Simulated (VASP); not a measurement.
# CsCaF3 (Pm-3m) in VASP: further runs

CsCaF3 is run at these levels: r2SCAN; tasks: single point.

All numbers are computed with VASP 6.6.1; they aren't measurements. Logs are shortened: lines on timing, memory, paths and dates and some standing lists are left out, and cuts for length are marked.

### 1 The cell of the first run

Symmetry: Pm-3m, No. 221, cubic system. Conventional cell: a = 4.472 Å, b = 4.472 Å, c = 4.472 Å, α = 90.00°, β = 90.00°, γ = 90.00°. Within 4.2 Å of Cs (site symmetry m-3m) lie 12 F at 3.16 Å and 8 Ca at 3.87 Å. Within 3.0 Å of Ca (site symmetry m-3m) lie 6 F at 2.24 Å. Within 3.0 Å of F (site symmetry 4/mmm) lie 2 Ca at 2.24 Å.

### 2 Single point, r2SCAN (17.88 Å³/atom)

POSCAR

```
CsCaF3
1.0
    4.4716205382      0.0000000000      0.0000000000
    0.0000000000      4.4716205382      0.0000000000
    0.0000000000      0.0000000000      4.4716205382
Cs Ca F
1 1 3
Direct
    0.0000000000      0.0000000000      0.0000000000
    0.5000000000      0.5000000000      0.5000000000
    0.0000000000      0.5000000000      0.5000000000
    0.5000000000      0.0000000000      0.5000000000
    0.5000000000      0.5000000000      0.0000000000
```

INCAR.step1

```
SYSTEM = CsCaF3
  PREC = Accurate
  ENCUT = 520
  ISMEAR = 0
  SIGMA = 0.02
  LREAL = .FALSE.
  LASPH = .TRUE.
  NELM = 80
  NBANDS = 28
  GGA = PE
  ALGO = Normal
  EDIFF = 1E-4
  LWAVE = .TRUE.
  LCHARG = .FALSE.
```

INCAR.step2

```
SYSTEM = CsCaF3
  PREC = Accurate
  ENCUT = 520
  EDIFF = 1E-6
  ISMEAR = 0
  SIGMA = 0.02
  LREAL = .FALSE.
  LASPH = .TRUE.
  NELM = 80
  ALGO = Normal
  ISIF = 2
  LWAVE = .FALSE.
  LCHARG = .FALSE.
  METAGGA = R2SCAN
  LMIXTAU = .TRUE.
  NBANDS = 28
  ISTART = 1
```

KPOINTS

```
Automatic mesh
0
G
  6 6 6
  0 0 0
```

Potentials or basis: VASP PAW PBE potentials, release 64 (Cs_sv, Ca_sv, F).

The run is started by

```sh
cat potpaw_PBE.64/Cs_sv/POTCAR potpaw_PBE.64/Ca_sv/POTCAR potpaw_PBE.64/F/POTCAR > POTCAR
cp INCAR.step1 INCAR
mpirun -np 1 vasp_std > vasp.out
cp INCAR.step2 INCAR
mpirun -np 1 vasp_std > vasp.out
```

OUTCAR:

```text
SYSTEM = CsCaF3
   PREC = Accurate
   ENCUT = 520
   EDIFF = 1E-6
   ISMEAR = 0
   LREAL = .FALSE.
   LASPH = .TRUE.
   NELM = 80
   ISIF = 2
   METAGGA = R2SCAN
   ISTART = 1

 ion  position               nearest neighbor table
   1  0.000  0.000  0.000-
   2  0.500  0.500  0.500-   3 2.24   4 2.24   5 2.24   5 2.24   4 2.24   3 2.24
   3  0.000  0.500  0.500-   2 2.24   2 2.24
   4  0.500  0.000  0.500-   2 2.24   2 2.24
   5  0.500  0.500  0.000-   2 2.24   2 2.24

  LATTYP: Found a simple cubic cell.
 ALAT       =     4.4716205382

  Lattice vectors:

 A1 = (   4.4716205382,   0.0000000000,   0.0000000000)
 A2 = (   0.0000000000,   4.4716205382,   0.0000000000)
 A3 = (   0.0000000000,   0.0000000000,   4.4716205382)

Analysis of symmetry for initial positions (statically):
=====================================================================
 Subroutine PRICEL returns:
 Original cell was already a primitive cell.

 Routine SETGRP: Setting up the symmetry group for a
 simple cubic supercell.

 Subroutine GETGRP returns: Found 48 space group operations
 (whereof 48 operations were pure point group operations)
 out of a pool of 48 trial point group operations.

The static configuration has the point symmetry O_h .

Analysis of symmetry for dynamics (positions and initial velocities):
=====================================================================
 Subroutine PRICEL returns:
 Original cell was already a primitive cell.

 Routine SETGRP: Setting up the symmetry group for a
 simple cubic supercell.

 Subroutine GETGRP returns: Found 48 space group operations
 (whereof 48 operations were pure point group operations)
 out of a pool of 48 trial point group operations.

The dynamic configuration has the point symmetry O_h .

 Subroutine INISYM returns: Found 48 space group operations
 (whereof 48 operations are pure point group operations),
 and found     1 'primitive' translations

----------------------------------------------------------------------------------------

                                     Primitive cell

  volume of cell :      89.4118

  direct lattice vectors                    reciprocal lattice vectors
     4.471620538  0.000000000  0.000000000     0.223632572  0.000000000  0.000000000
     0.000000000  4.471620538  0.000000000     0.000000000  0.223632572  0.000000000
     0.000000000  0.000000000  4.471620538     0.000000000  0.000000000  0.223632572

  length of vectors
     4.471620538  4.471620538  4.471620538     0.223632572  0.223632572  0.223632572

  position of ions in fractional coordinates (direct lattice)
     0.000000000  0.000000000  0.000000000
     0.500000000  0.500000000  0.500000000
     0.000000000  0.500000000  0.500000000
     0.500000000  0.000000000  0.500000000
     0.500000000  0.500000000  0.000000000

  ion indices of the primitive-cell ions
   primitive index   ion index
                 1           1
                 2           2
                 3           3
                 4           4
                 5           5

----------------------------------------------------------------------------------------

 KPOINTS: Automatic mesh

Automatic generation of k-mesh.
 Grid dimensions read from file:
 generate k-points for:    6    6    6

 Generating k-lattice:

  Cartesian coordinates                     Fractional coordinates (reciprocal lattice)
     0.037272095  0.000000000  0.000000000     0.166666667  0.000000000  0.000000000
     0.000000000  0.037272095  0.000000000     0.000000000  0.166666667  0.000000000
     0.000000000  0.000000000  0.037272095     0.000000000  0.000000000  0.166666667

  Length of vectors
     0.037272095  0.037272095  0.037272095

  Shift w.r.t. Gamma in fractional coordinates (k-lattice)
     0.000000000  0.000000000  0.000000000

 Subroutine IBZKPT returns following result:
 ===========================================

 Found     20 irreducible k-points:

 Following reciprocal coordinates:
            Coordinates               Weight
  0.000000  0.000000  0.000000      1.000000
  0.166667  0.000000  0.000000      6.000000
  0.333333  0.000000  0.000000      6.000000
  0.500000  0.000000  0.000000      3.000000
  0.166667  0.166667  0.000000     12.000000
  0.333333  0.166667  0.000000     24.000000
[... 12 lines left out ...]
  0.500000  0.500000  0.333333      6.000000
  0.500000  0.500000  0.500000      1.000000
   k-points           NKPTS =     20   k-points in BZ     NKDIM =     20   number of bands    NBANDS=     28
   number of dos      NEDOS =    301   number of ions     NIONS =      5
   total plane-waves  NPLWV =  46656
   dimension x,y,z NGX =    36 NGY =   36 NGZ =   36
   dimension x,y,z NGXF=    72 NGYF=   72 NGZF=   72
   ions per type =               1   1   3
   NGX,Y,Z   is equivalent  to a cutoff of  13.38, 13.38, 13.38 a.u.
   NGXF,Y,Z  is equivalent  to a cutoff of  26.77, 26.77, 26.77 a.u.
 SYSTEM =  CsCaF3
   PREC   = accura    normal or accurate (medium, high low for compatibility)
   ISTART =      1    job   : 0-new  1-cont  2-samecut
   ICHARG =      0    charge: 1-file 2-atom 10-const
   ISPIN  =      1    spin polarized calculation?
   LNONCOLLINEAR =      F non collinear calculations
   LSORBIT =      F    spin-orbit coupling
   LASPH  =      T    aspherical Exc in radial PAW
   ENCUT  =  520.0 eV  38.22 Ry    6.18 a.u.   8.31  8.31  8.31*2*pi/ulx,y,z
   NELM   =     80;   NELMIN=  2; NELMDL=  0     # of ELM steps
   EDIFF  = 0.1E-05   stopping-criterion for ELM
   LREAL  =      F    real-space projection
   EDIFFG = 0.1E-04   stopping-criterion for IOM
   NSW    =      0    number of steps for IOM
   IBRION =     -1    ionic relax: 0-MD 1-quasi-New 2-CG
   NFREE  =      0    steps in history (QN), initial steepest desc. (CG)
   ISIF   =      2    stress and relaxation
   ISYM   =      2    0-nonsym 1-usesym 2-fastsym
   POTIM  = 0.5000    time-step for ionic-motion
   TEBEG  =    0.0;   TEEND  =   0.0 temperature during run
   PSTRESS=    0.0 pullay stress
   NELECT =      40.0000    total number of electrons
   NUPDOWN=      -1.0000    fix difference up-down
   EMIN   =  10.00;   EMAX   =-10.00  energy-range for DOS
   EFERMI =   0.00;   METHOD = LEGACY
   ISMEAR =     0;   SIGMA  =   0.02  broadening in eV -4-tet -1-fermi 0-gaus
   EFERMI_NEDOS =   21; number of points for ismear=-14 and -15
   IALGO  =     38    algorithm
   IMIX   =      4    mixing-type and parameters
     AMIX     =   0.40;   BMIX     =  1.00
     AMIX_MAG =   1.60;   BMIX_MAG =  1.00
  volume/ion in A,a.u.               =      17.88       120.68
  Fermi-wavevector in a.u.,A,eV,Ry     =   1.252074  2.366076 21.329697  1.567688
  Thomas-Fermi vector in A             =   2.385991
   LORBIT       =      0    0 simple, 1 ext, 2 COOP (PROOUT), +10 PAW based schemes
   METAGGA = R2SCAN    functional components
   LHFCALC =     F    Hartree Fock is set to
   AEXX    =    0.0000 exact exchange contribution
   IVDW    =     0    specifies the selected vdW correction
   LEPSILON=     F    determine dielectric tensor
   LRPA    =     F    only Hartree local field effects (RPA)
 non-spin polarized calculation
 Gauss-broadening in eV      SIGMA  =   0.02
  energy-cutoff  :      520.00
  volume of cell :       89.41
 maximum number of plane-waves:      2469
 NGX is ok and might be reduce to    36
   NGX = 17   NGY = 17   NGZ = 17

 number of electron      40.0000001 magnetization

 Free energy of the ion-electron system (eV)
  ---------------------------------------------------
  ext. energy  EPLUGINS =         0.00000000
  ---------------------------------------------------
  free energy    TOTEN  =       -59.99231815 eV

  energy without entropy =      -59.99231815  energy(sigma->0) =      -59.99231815

 E-fermi :  -1.8865     XC(G=0):  -9.7931

 val. band max:       -2.1065882645   @ k =   0.0000   0.0000   0.0000
 cond. band min:       6.1299935058   @ k =   0.0000   0.0000   0.0000
 fundamental gap:      8.2365817703
 Fermi energy:        -1.8864689741

 k-point     1 :       0.0000    0.0000    0.0000
  band No.  band energies     occupation
      1     -38.7933      2.00000
      2     -22.4924      2.00000
      3     -22.3170      2.00000
      4     -22.3170      2.00000
      5     -19.6567      2.00000
      6     -19.0697      2.00000
[... 20 lines left out ...]
     27       9.9536      0.00000
     28       9.9536      0.00000

 k-point     2 :       0.1667    0.0000    0.0000
  band No.  band energies     occupation
      1     -38.7920      2.00000
      2     -22.5299      2.00000
      3     -22.3779      2.00000
      4     -22.3161      2.00000
      5     -19.6674      2.00000
      6     -19.0684      2.00000
[... 20 lines left out ...]
     27       9.9054      0.00000
     28      10.2345      0.00000

 k-point     3 :       0.3333    0.0000    0.0000
  band No.  band energies     occupation
      1     -38.7892      2.00000
      2     -22.6811      2.00000
      3     -22.4001      2.00000
      4     -22.3147      2.00000
      5     -19.6890      2.00000
      6     -19.0659      2.00000
[... 20 lines left out ...]
     27       9.7662      0.00000
     28      10.2182      0.00000

 k-point     4 :       0.5000    0.0000    0.0000
  band No.  band energies     occupation
      1     -38.7879      2.00000
      2     -22.7620      2.00000
      3     -22.3958      2.00000
      4     -22.3139      2.00000
      5     -19.6999      2.00000
      6     -19.0646      2.00000
[... 454 lines left out ...]
     27      10.1362      0.00000
     28      11.1917      0.00000

 k-point    19 :       0.5000    0.5000    0.3333
  band No.  band energies     occupation
      1     -38.7783      2.00000
      2     -22.7370      2.00000
      3     -22.7370      2.00000
      4     -22.6494      2.00000
      5     -19.6809      2.00000
      6     -18.5592      2.00000
[... 20 lines left out ...]
     27      10.5707      0.00000
     28      11.3403      0.00000

 k-point    20 :       0.5000    0.5000    0.5000
  band No.  band energies     occupation
      1     -38.7770      2.00000
      2     -22.7359      2.00000
      3     -22.7359      2.00000
      4     -22.7359      2.00000
      5     -19.6722      2.00000
      6     -18.4029      2.00000
[... 20 lines left out ...]
     27      11.6316      0.00000
     28      11.6316      0.00000

------------------------ aborting loop because EDIFF is reached ----------------------------------------

  FORCE on cell =-STRESS in cart. coord.  units (eV):
  Direction    XX          YY          ZZ          XY          YZ          ZX
  --------------------------------------------------------------------------------------
  -------------------------------------------------------------------------------------
  Total        1.2220214      1.2220214      1.2220214      0.0000000     -0.0000000      0.0000000
  in kB       21.8975016     21.8975016     21.8975016      0.0000000     -0.0000000      0.0000000
  external PRESSURE =      21.8975016 kB  Pullay stress =       0.0000000 kB

 VOLUME and BASIS-vectors are now :
 -----------------------------------------------------------------------------
  energy-cutoff  :      520.00
  volume of cell :       89.41
      direct lattice vectors                 reciprocal lattice vectors
     4.471620538  0.000000000  0.000000000     0.223632572  0.000000000  0.000000000
     0.000000000  4.471620538  0.000000000     0.000000000  0.223632572  0.000000000
     0.000000000  0.000000000  4.471620538     0.000000000  0.000000000  0.223632572

 POSITION                                       TOTAL-FORCE (eV/Angst)
 -----------------------------------------------------------------------------------
      0.00000      0.00000      0.00000         0.000000      0.000000      0.000000
      2.23581      2.23581      2.23581         0.000000      0.000000      0.000000
      0.00000      2.23581      2.23581         0.000000      0.000000      0.000000
      2.23581      0.00000      2.23581         0.000000      0.000000      0.000000
      2.23581      2.23581      0.00000         0.000000      0.000000      0.000000
 -----------------------------------------------------------------------------------
    total drift:                                0.000000      0.000000      0.000000

  FREE ENERGIE OF THE ION-ELECTRON SYSTEM (eV)
  ---------------------------------------------------
  free  energy   TOTEN  =       -59.9923181510 eV

  energy  without entropy=      -59.9923181510  energy(sigma->0) =      -59.99231815
```

Run time: 2.2 min. Hardware: 1 thread of Intel Xeon Platinum 8488C (Sapphire Rapids), shared host; peak memory 0.24 GiB.

Results:

```yaml
Free_energy: -59.9923 eV
Pressure: 2.2 GPa
Band_gap_on_the_k_mesh: 8.24 eV
```

Levels at points of the mesh, in eV from the valence-band top:
```
           k point  band 18  band 19  band 20  band 21  band 22  band 23
(0.00, 0.00, 0.00)     0.00     0.00     0.00     8.24     8.88     8.88
(0.50, 0.00, 0.00)    -0.38    -0.22    -0.22     9.73     9.88     9.96
(0.50, 0.50, 0.00)    -0.16    -0.16    -0.02     9.73    10.05    10.05
(0.50, 0.50, 0.50)     0.00     0.00     0.00     9.85     9.85     9.85
```

Caveat: the PAW data sets were made with another functional, which shifts forces and pressure a little; spin-orbit coupling is left out, which moves the levels of the heavy elements. A k mesh can miss the band edges.

### 3 Single point, r2SCAN (18.99 Å³/atom)

This run uses another cell than the first one, of 18.99 Å³/atom.

Edit POSCAR of step 2 so:

```diff
@@ -2,5 +2,5 @@
 1.0
-    4.4716205382      0.0000000000      0.0000000000
-    0.0000000000      4.4716205382      0.0000000000
-    0.0000000000      0.0000000000      4.4716205382
+    4.5619806517      0.0000000000      0.0000000000
+    0.0000000000      4.5619806517      0.0000000000
+    0.0000000000      0.0000000000      4.5619806517
 Cs Ca F
```

INCAR.step1

```
SYSTEM = CsCaF3
PREC     = Accurate       ! precision mode
ENCUT    = 520            ! plane-wave cutoff, eV
ISMEAR   = 0              ! smearing method
SIGMA    = 0.02           ! smearing width, eV
LREAL    = .False.        ! projectors in reciprocal space
LASPH    = .True.         ! aspherical terms in the spheres
NELM     = 100            ! most SCF steps
NBANDS   = 28             ! bands
GGA      = PE             ! functional
ALGO     = Normal         ! electronic algorithm
EDIFF    = 1E-4           ! SCF threshold, eV
LWAVE    = .True.         ! write WAVECAR
LCHARG   = .False.        ! write CHGCAR
```

INCAR.step2

```
SYSTEM = CsCaF3
PREC     = Accurate       ! precision mode
ENCUT    = 520            ! plane-wave cutoff, eV
EDIFF    = 1E-6           ! SCF threshold, eV
ISMEAR   = 0              ! smearing method
SIGMA    = 0.02           ! smearing width, eV
LREAL    = .False.        ! projectors in reciprocal space
LASPH    = .True.         ! aspherical terms in the spheres
NELM     = 100            ! most SCF steps
ALGO     = Normal         ! electronic algorithm
ISIF     = 2              ! what is computed and relaxed
LWAVE    = .False.        ! write WAVECAR
LCHARG   = .False.        ! write CHGCAR
METAGGA  = R2SCAN         ! meta-GGA
LMIXTAU  = .True.       
NBANDS   = 28             ! bands
ISTART   = 1
```

KPOINTS

```
regular mesh
0
Gamma
  6 6 6
  0 0 0
```

Potentials or basis: VASP PAW PBE potentials, release 64 (Cs_sv, Ca_sv, F).

The run is started by

```sh
cat potpaw_PBE.64/Cs_sv/POTCAR potpaw_PBE.64/Ca_sv/POTCAR potpaw_PBE.64/F/POTCAR > POTCAR
cp INCAR.step1 INCAR
mpirun -np 1 vasp_std > vasp.out
cp INCAR.step2 INCAR
mpirun -np 1 vasp_std > vasp.out
```

Wall time 2.4 min (1 thread of Intel Xeon Platinum 8488C (Sapphire Rapids), shared host); peak memory 0.24 GiB.

It converged, with:

```yaml
Free_energy: -60.0136 eV
Pressure: -1.3 GPa
Band_gap_on_the_k_mesh: 7.82 eV (least direct gap 7.86 eV)
```

Levels at points of the mesh, in eV from the valence-band top:
| k point | band 16 | band 17 | band 18 | band 19 | band 20 | band 21 | band 22 | band 23 | band 24 | band 25 |
| --- | --- | --- | --- | --- | --- | --- | --- | --- | --- | --- |
| (0.00, 0.00, 0.00) | -0.36 | -0.36 | -0.04 | -0.04 | -0.04 | 7.82 | 8.76 | 8.76 | 9.24 | 9.24 |
| (0.50, 0.00, 0.00) | -0.50 | -0.37 | -0.37 | -0.25 | -0.25 | 9.39 | 9.70 | 9.70 | 10.27 | 10.27 |
| (0.50, 0.50, 0.00) | -0.65 | -0.50 | -0.19 | -0.19 | -0.01 | 9.43 | 9.76 | 9.76 | 9.92 | 11.27 |
| (0.50, 0.50, 0.50) | -0.49 | -0.49 | 0.00 | 0.00 | 0.00 | 9.61 | 9.61 | 9.61 | 10.77 | 10.77 |

Caveat: the PAW data sets were made with another functional, which shifts forces and pressure a little; spin-orbit coupling is left out, which moves the levels of the heavy elements. A k mesh can miss the band edges.

(Part 1 of 2 ends here.)
